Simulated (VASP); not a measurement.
# BaGaSi (P-6m2) in VASP: notebook, part 2 of 2

VASP 6.6.1. Earlier steps stand in the parts before.

**3. Relaxation of volume and atoms at fixed shape, PBEsol**

This run uses another cell than the first one, of 26.87 Å³/atom.

INCAR

```
PREC = Accurate
ENCUT = 600
EDIFF = 1E-6
ISMEAR = 1
SIGMA = 0.01
LREAL = False
LASPH = True
NELM = 100
ALGO = Normal
ISIF = 8
LWAVE = False
LCHARG = False
GGA = PS
IBRION = 2
NSW = 80
EDIFFG = -0.01
```

KPOINTS

```
regular mesh
0
Gamma
  4 4 3
```

POSCAR

```
BaGaSi
1.0
    4.2378000000      0.0000000000      0.0000000000
   -2.1189000000      3.6700420000      0.0000000000
    0.0000000000      0.0000000000      5.1821400000
Ba Ga Si
1 1 1
Direct
    0.0000000000      0.0000000000      0.0000000000
    0.3333333333      0.6666666667      0.5000000000
    0.6666666667      0.3333333333      0.5000000000
```

Potentials or basis: VASP PAW PBE potentials, release 64 (Ba_sv, Ga_d, Si).

Run with:

```bash
cat potpaw_PBE.64/Ba_sv/POTCAR potpaw_PBE.64/Ga_d/POTCAR potpaw_PBE.64/Si/POTCAR > POTCAR
mpirun -np 1 vasp_std > vasp.out
```

OUTCAR:

```text
PREC = Accurate
   ENCUT = 600
   EDIFF = 1E-6
   ISMEAR = 1
   LREAL = False
   LASPH = True
   NELM = 100
   ISIF = 8
   GGA = PS
   IBRION = 2
   NSW = 80
   EDIFFG = -0.01

 ion  position               nearest neighbor table
   1  0.000  0.000  0.000-   2 3.56   2 3.56   3 3.56   3 3.56   2 3.56   3 3.56   2 3.56   3 3.56
                             3 3.56   3 3.56   2 3.56   2 3.56
   2  0.333  0.667  0.500-   3 2.45   3 2.45   3 2.45   1 3.56   1 3.56   1 3.56   1 3.56   1 3.56
                             1 3.56
   3  0.667  0.333  0.500-   2 2.45   2 2.45   2 2.45   1 3.56   1 3.56   1 3.56   1 3.56   1 3.56
                             1 3.56

  LATTYP: Found a hexagonal cell.
 ALAT       =     4.2378000000
 C/A-ratio  =     1.2228373213

  Lattice vectors:

 A1 = (   4.2378000000,   0.0000000000,   0.0000000000)
 A2 = (  -2.1189000000,   3.6700420000,   0.0000000000)
 A3 = (   0.0000000000,   0.0000000000,   5.1821400000)

Analysis of symmetry for initial positions (statically):
=====================================================================
 Subroutine PRICEL returns:
 Original cell was already a primitive cell.

 Routine SETGRP: Setting up the symmetry group for a
 hexagonal supercell.

 Subroutine GETGRP returns: Found 12 space group operations
 (whereof 12 operations were pure point group operations)
 out of a pool of 24 trial point group operations.

The static configuration has the point symmetry D_3h.

Analysis of symmetry for dynamics (positions and initial velocities):
=====================================================================
 Subroutine PRICEL returns:
 Original cell was already a primitive cell.

 Routine SETGRP: Setting up the symmetry group for a
 hexagonal supercell.

 Subroutine GETGRP returns: Found 12 space group operations
 (whereof 12 operations were pure point group operations)
 out of a pool of 24 trial point group operations.

The dynamic configuration has the point symmetry D_3h.

 Subroutine INISYM returns: Found 12 space group operations
 (whereof 12 operations are pure point group operations),
 and found     1 'primitive' translations

----------------------------------------------------------------------------------------

                                     Primitive cell

  volume of cell :      80.5973

  direct lattice vectors                    reciprocal lattice vectors
     4.237800000  0.000000000  0.000000000     0.235971495  0.136238223  0.000000000
    -2.118900000  3.670042000  0.000000000     0.000000000  0.272476446  0.000000000
     0.000000000  0.000000000  5.182140000     0.000000000  0.000000000  0.192970472

  length of vectors
     4.237800000  4.237799605  5.182140000     0.272476420  0.272476446  0.192970472

  position of ions in fractional coordinates (direct lattice)
     0.000000000  0.000000000  0.000000000
     0.333333333  0.666666667  0.500000000
     0.666666667  0.333333333  0.500000000

  ion indices of the primitive-cell ions
   primitive index   ion index
                 1           1
                 2           2
                 3           3

----------------------------------------------------------------------------------------

 KPOINTS: regular mesh

Automatic generation of k-mesh.
 Grid dimensions read from file:
 generate k-points for:    4    4    3

 Generating k-lattice:

  Cartesian coordinates                     Fractional coordinates (reciprocal lattice)
     0.058992874  0.034059556  0.000000000     0.250000000 -0.000000000  0.000000000
     0.000000000  0.068119111  0.000000000     0.000000000  0.250000000  0.000000000
     0.000000000  0.000000000  0.064323491     0.000000000  0.000000000  0.333333333

  Length of vectors
     0.068119105  0.068119111  0.064323491

  Shift w.r.t. Gamma in fractional coordinates (k-lattice)
     0.000000000  0.000000000  0.000000000

 Subroutine IBZKPT returns following result:
 ===========================================

 Found      8 irreducible k-points:

 Following reciprocal coordinates:
            Coordinates               Weight
  0.000000  0.000000  0.000000      1.000000
  0.250000  0.000000  0.000000      6.000000
  0.500000  0.000000  0.000000      3.000000
  0.250000  0.250000  0.000000      6.000000
  0.000000  0.000000  0.333333      2.000000
  0.250000  0.000000  0.333333     12.000000
  0.500000  0.000000  0.333333      6.000000
  0.250000  0.250000  0.333333     12.000000
   k-points           NKPTS =      8   k-points in BZ     NKDIM =      8   number of bands    NBANDS=     17
   number of dos      NEDOS =    301   number of ions     NIONS =      3
   total plane-waves  NPLWV =  54432
   dimension x,y,z NGX =    36 NGY =   36 NGZ =   42
   dimension x,y,z NGXF=    72 NGYF=   72 NGZF=   84
   ions per type =               1   1   1
   NGX,Y,Z   is equivalent  to a cutoff of  14.12, 14.12, 13.47 a.u.
   NGXF,Y,Z  is equivalent  to a cutoff of  28.25, 28.25, 26.95 a.u.
 SYSTEM =  unknown system
   PREC   = accura    normal or accurate (medium, high low for compatibility)
   ISTART =      0    job   : 0-new  1-cont  2-samecut
   ICHARG =      2    charge: 1-file 2-atom 10-const
   ISPIN  =      1    spin polarized calculation?
   LNONCOLLINEAR =      F non collinear calculations
   LSORBIT =      F    spin-orbit coupling
   LASPH  =      T    aspherical Exc in radial PAW
   ENCUT  =  600.0 eV  44.10 Ry    6.64 a.u.   8.46  8.46 10.35*2*pi/ulx,y,z
   NELM   =    100;   NELMIN=  2; NELMDL= -5     # of ELM steps
   EDIFF  = 0.1E-05   stopping-criterion for ELM
   LREAL  =      F    real-space projection
   EDIFFG = -.1E-01   stopping-criterion for IOM
   NSW    =     80    number of steps for IOM
   IBRION =      2    ionic relax: 0-MD 1-quasi-New 2-CG
   NFREE  =      1    steps in history (QN), initial steepest desc. (CG)
   ISIF   =      8    stress and relaxation
   ISYM   =      2    0-nonsym 1-usesym 2-fastsym
   POTIM  = 0.5000    time-step for ionic-motion
   TEBEG  =    0.0;   TEEND  =   0.0 temperature during run
   PSTRESS=    0.0 pullay stress
   NELECT =      27.0000    total number of electrons
   NUPDOWN=      -1.0000    fix difference up-down
   EMIN   =  10.00;   EMAX   =-10.00  energy-range for DOS
   EFERMI =   0.00;   METHOD = LEGACY
   ISMEAR =     1;   SIGMA  =   0.01  broadening in eV -4-tet -1-fermi 0-gaus
   EFERMI_NEDOS =   21; number of points for ismear=-14 and -15
   IALGO  =     38    algorithm
   IMIX   =      4    mixing-type and parameters
     AMIX     =   0.40;   BMIX     =  1.00
     AMIX_MAG =   1.60;   BMIX_MAG =  1.00
  volume/ion in A,a.u.               =      26.87       181.30
  Fermi-wavevector in a.u.,A,eV,Ry     =   1.136988  2.148596 17.588818  1.292742
  Thomas-Fermi vector in A             =   2.273693
   LORBIT       =      0    0 simple, 1 ext, 2 COOP (PROOUT), +10 PAW based schemes
   GGA     = PS    functional components
   LHFCALC =     F    Hartree Fock is set to
   AEXX    =    0.0000 exact exchange contribution
   IVDW    =     0    specifies the selected vdW correction
   LEPSILON=     F    determine dielectric tensor
   LRPA    =     F    only Hartree local field effects (RPA)
 conjugate gradient relaxation of ions
 non-spin polarized calculation
 Methfessel and Paxton  Order N= 1 SIGMA  =   0.01
  energy-cutoff  :      600.00
  volume of cell :       80.60
 maximum number of plane-waves:      2739
 NGX is ok and might be reduce to    36
   NGX = 17   NGY = 17   NGZ = 21

--------------------------------------- Ionic step        1  -------------------------------------------

 number of electron      27.0000005 magnetization

 Free energy of the ion-electron system (eV)
  ---------------------------------------------------
  ext. energy  EPLUGINS =         0.00000000
  ---------------------------------------------------
  free energy    TOTEN  =       -12.60233104 eV

  energy without entropy =      -12.60201991  energy(sigma->0) =      -12.60222733

------------------------ aborting loop because EDIFF is reached ----------------------------------------

  FORCE on cell =-STRESS in cart. coord.  units (eV):
  Direction    XX          YY          ZZ          XY          YZ          ZX
  --------------------------------------------------------------------------------------
  -------------------------------------------------------------------------------------
  Total       -0.4931348     -0.4931346     -1.3156389      0.0000000      0.0000000      0.0000000
  in kB       -9.8029225     -9.8029200    -26.1533092      0.0000000      0.0000000      0.0000000
  external PRESSURE =     -15.2530506 kB  Pullay stress =       0.0000000 kB
[... 59 lines left out ...]
  energy  without entropy=      -12.6120698468  energy(sigma->0) =      -12.61227727

--------------------------------------- Ionic step        3  -------------------------------------------

 number of electron      26.9999999 magnetization

 Free energy of the ion-electron system (eV)
  ---------------------------------------------------
  ext. energy  EPLUGINS =         0.00000000
  ---------------------------------------------------
  free energy    TOTEN  =       -12.61342169 eV

  energy without entropy =      -12.61311056  energy(sigma->0) =      -12.61331798

 E-fermi :   4.4265     XC(G=0):  -9.7382

 val. band max:        4.1181910490   @ k =   0.2500   0.2500   0.3333
 cond. band min:       4.4284755918   @ k =   0.2500   0.0000   0.0000
 fundamental gap:      0.3102845428
 Fermi energy:         4.4264615770

 k-point     1 :       0.0000    0.0000    0.0000
  band No.  band energies     occupation
      1     -23.3924      2.00000
      2     -10.4767      2.00000
      3     -10.4740      2.00000
      4     -10.4740      2.00000
      5     -10.4093      2.00000
      6     -10.4093      2.00000
[... 9 lines left out ...]
     16       7.4433      0.00000
     17       7.4433      0.00000
[... 168 lines left out ...]
  FREE ENERGIE OF THE ION-ELECTRON SYSTEM (eV)
  ---------------------------------------------------
  free  energy   TOTEN  =       -12.6134216897 eV

  energy  without entropy=      -12.6131105572  energy(sigma->0) =      -12.61331798

 reached required accuracy - stopping structural energy minimisation
```

OSZICAR:

```text
N       E                     dE             d eps       ncg     rms          rms(c)
DAV:   1     0.192121690127E+03    0.19212E+03   -0.13692E+04   272   0.211E+03
DAV:   2     0.231380532101E+01   -0.18981E+03   -0.18690E+03   320   0.402E+02
DAV:   3    -0.123569619246E+02   -0.14671E+02   -0.14309E+02   349   0.102E+02
[... 23 lines left out ...]
DAV:   3    -0.126135833015E+02    0.30068E-02   -0.66145E-03   356   0.935E-01    0.622E-02
DAV:   4    -0.126134637733E+02    0.11953E-03   -0.58443E-04   393   0.244E-01    0.396E-02
DAV:   5    -0.126134245372E+02    0.39236E-04   -0.66023E-05   375   0.888E-02    0.617E-03
DAV:   6    -0.126134218477E+02    0.26895E-05   -0.77107E-06   320   0.421E-02    0.381E-03
DAV:   7    -0.126134216897E+02    0.15805E-06   -0.25810E-06   297   0.118E-02
   3 F= -.12613422E+02 E0= -.12613318E+02  d E =-.110907E-01
```

CONTCAR:

```text
BaGaSi
   1.00000000000000
     4.1973043265943257    0.0000000000000000    0.0000000000000000
    -2.0986521632971629    3.6349717224462910    0.0000000000000000
     0.0000000000000000    0.0000000000000000    5.1326203792103264
  Ba              Ga              Si
     1     1     1
Direct
     0.0000000000000000    0.0000000000000000    0.0000000000000000
     0.3333333332999970    0.6666666667000030    0.5000000000000000
     0.6666666667000030    0.3333333332999970    0.5000000000000000

  0.00000000E+00  0.00000000E+00  0.00000000E+00
  0.00000000E+00  0.00000000E+00  0.00000000E+00
  0.00000000E+00  0.00000000E+00  0.00000000E+00
```

Run time: 25 s. Hardware: 1 thread of AMD EPYC 9R14 (Zen 4), shared host; peak memory 0.19 GiB.

What came out:

```
Free energy                           : -12.6134 eV
Relaxed volume                        : 26.10 Å³/atom
Relaxed cell                          : a = 4.197 Å, b = 4.197 Å, c = 5.133 Å, α = 90.00°, β = 90.00°, γ = 120.00°
Space group after relaxing (to 0.1 Å) : P-6m2 (No. 187)
Energy gained by relaxing             : 3.7 meV/atom
Ionic steps                           : 3
Pressure after relaxing               : 0.0 GPa
Band gap on the k mesh                : zero (an odd number of electrons rules out a gap without spin polarisation)
```

The path:
```csv
step,energy change (eV),largest force (eV/Å),pressure (GPa),volume (Å³)
1,0.0000,0.0000,-1.53,80.60
2,-0.0100,0.0000,0.46,77.65
3,-0.0111,0.0000,-0.03,78.31
```

Final structure:
```
Ba Ga Si
1.0
     4.19730    0.00000    0.00000
    -2.09865    3.63497    0.00000
     0.00000    0.00000    5.13262
Ba Ga Si
1 1 1
Cartesian
  0.0000 0.0000 0.0000
  0.0000 2.4233 2.5663
  2.0987 1.2117 2.5663
```

Caveat: the k points lie up to 0.43 Å⁻¹ apart in the final cell, too coarse for converged energies and pressures of a metal; the PAW data sets were made with another functional, which shifts forces and pressure a little; spin-orbit coupling is left out, which moves the levels of the heavy elements.

The gap in the log of VASP goes by the Fermi energy; the results here count the filled bands.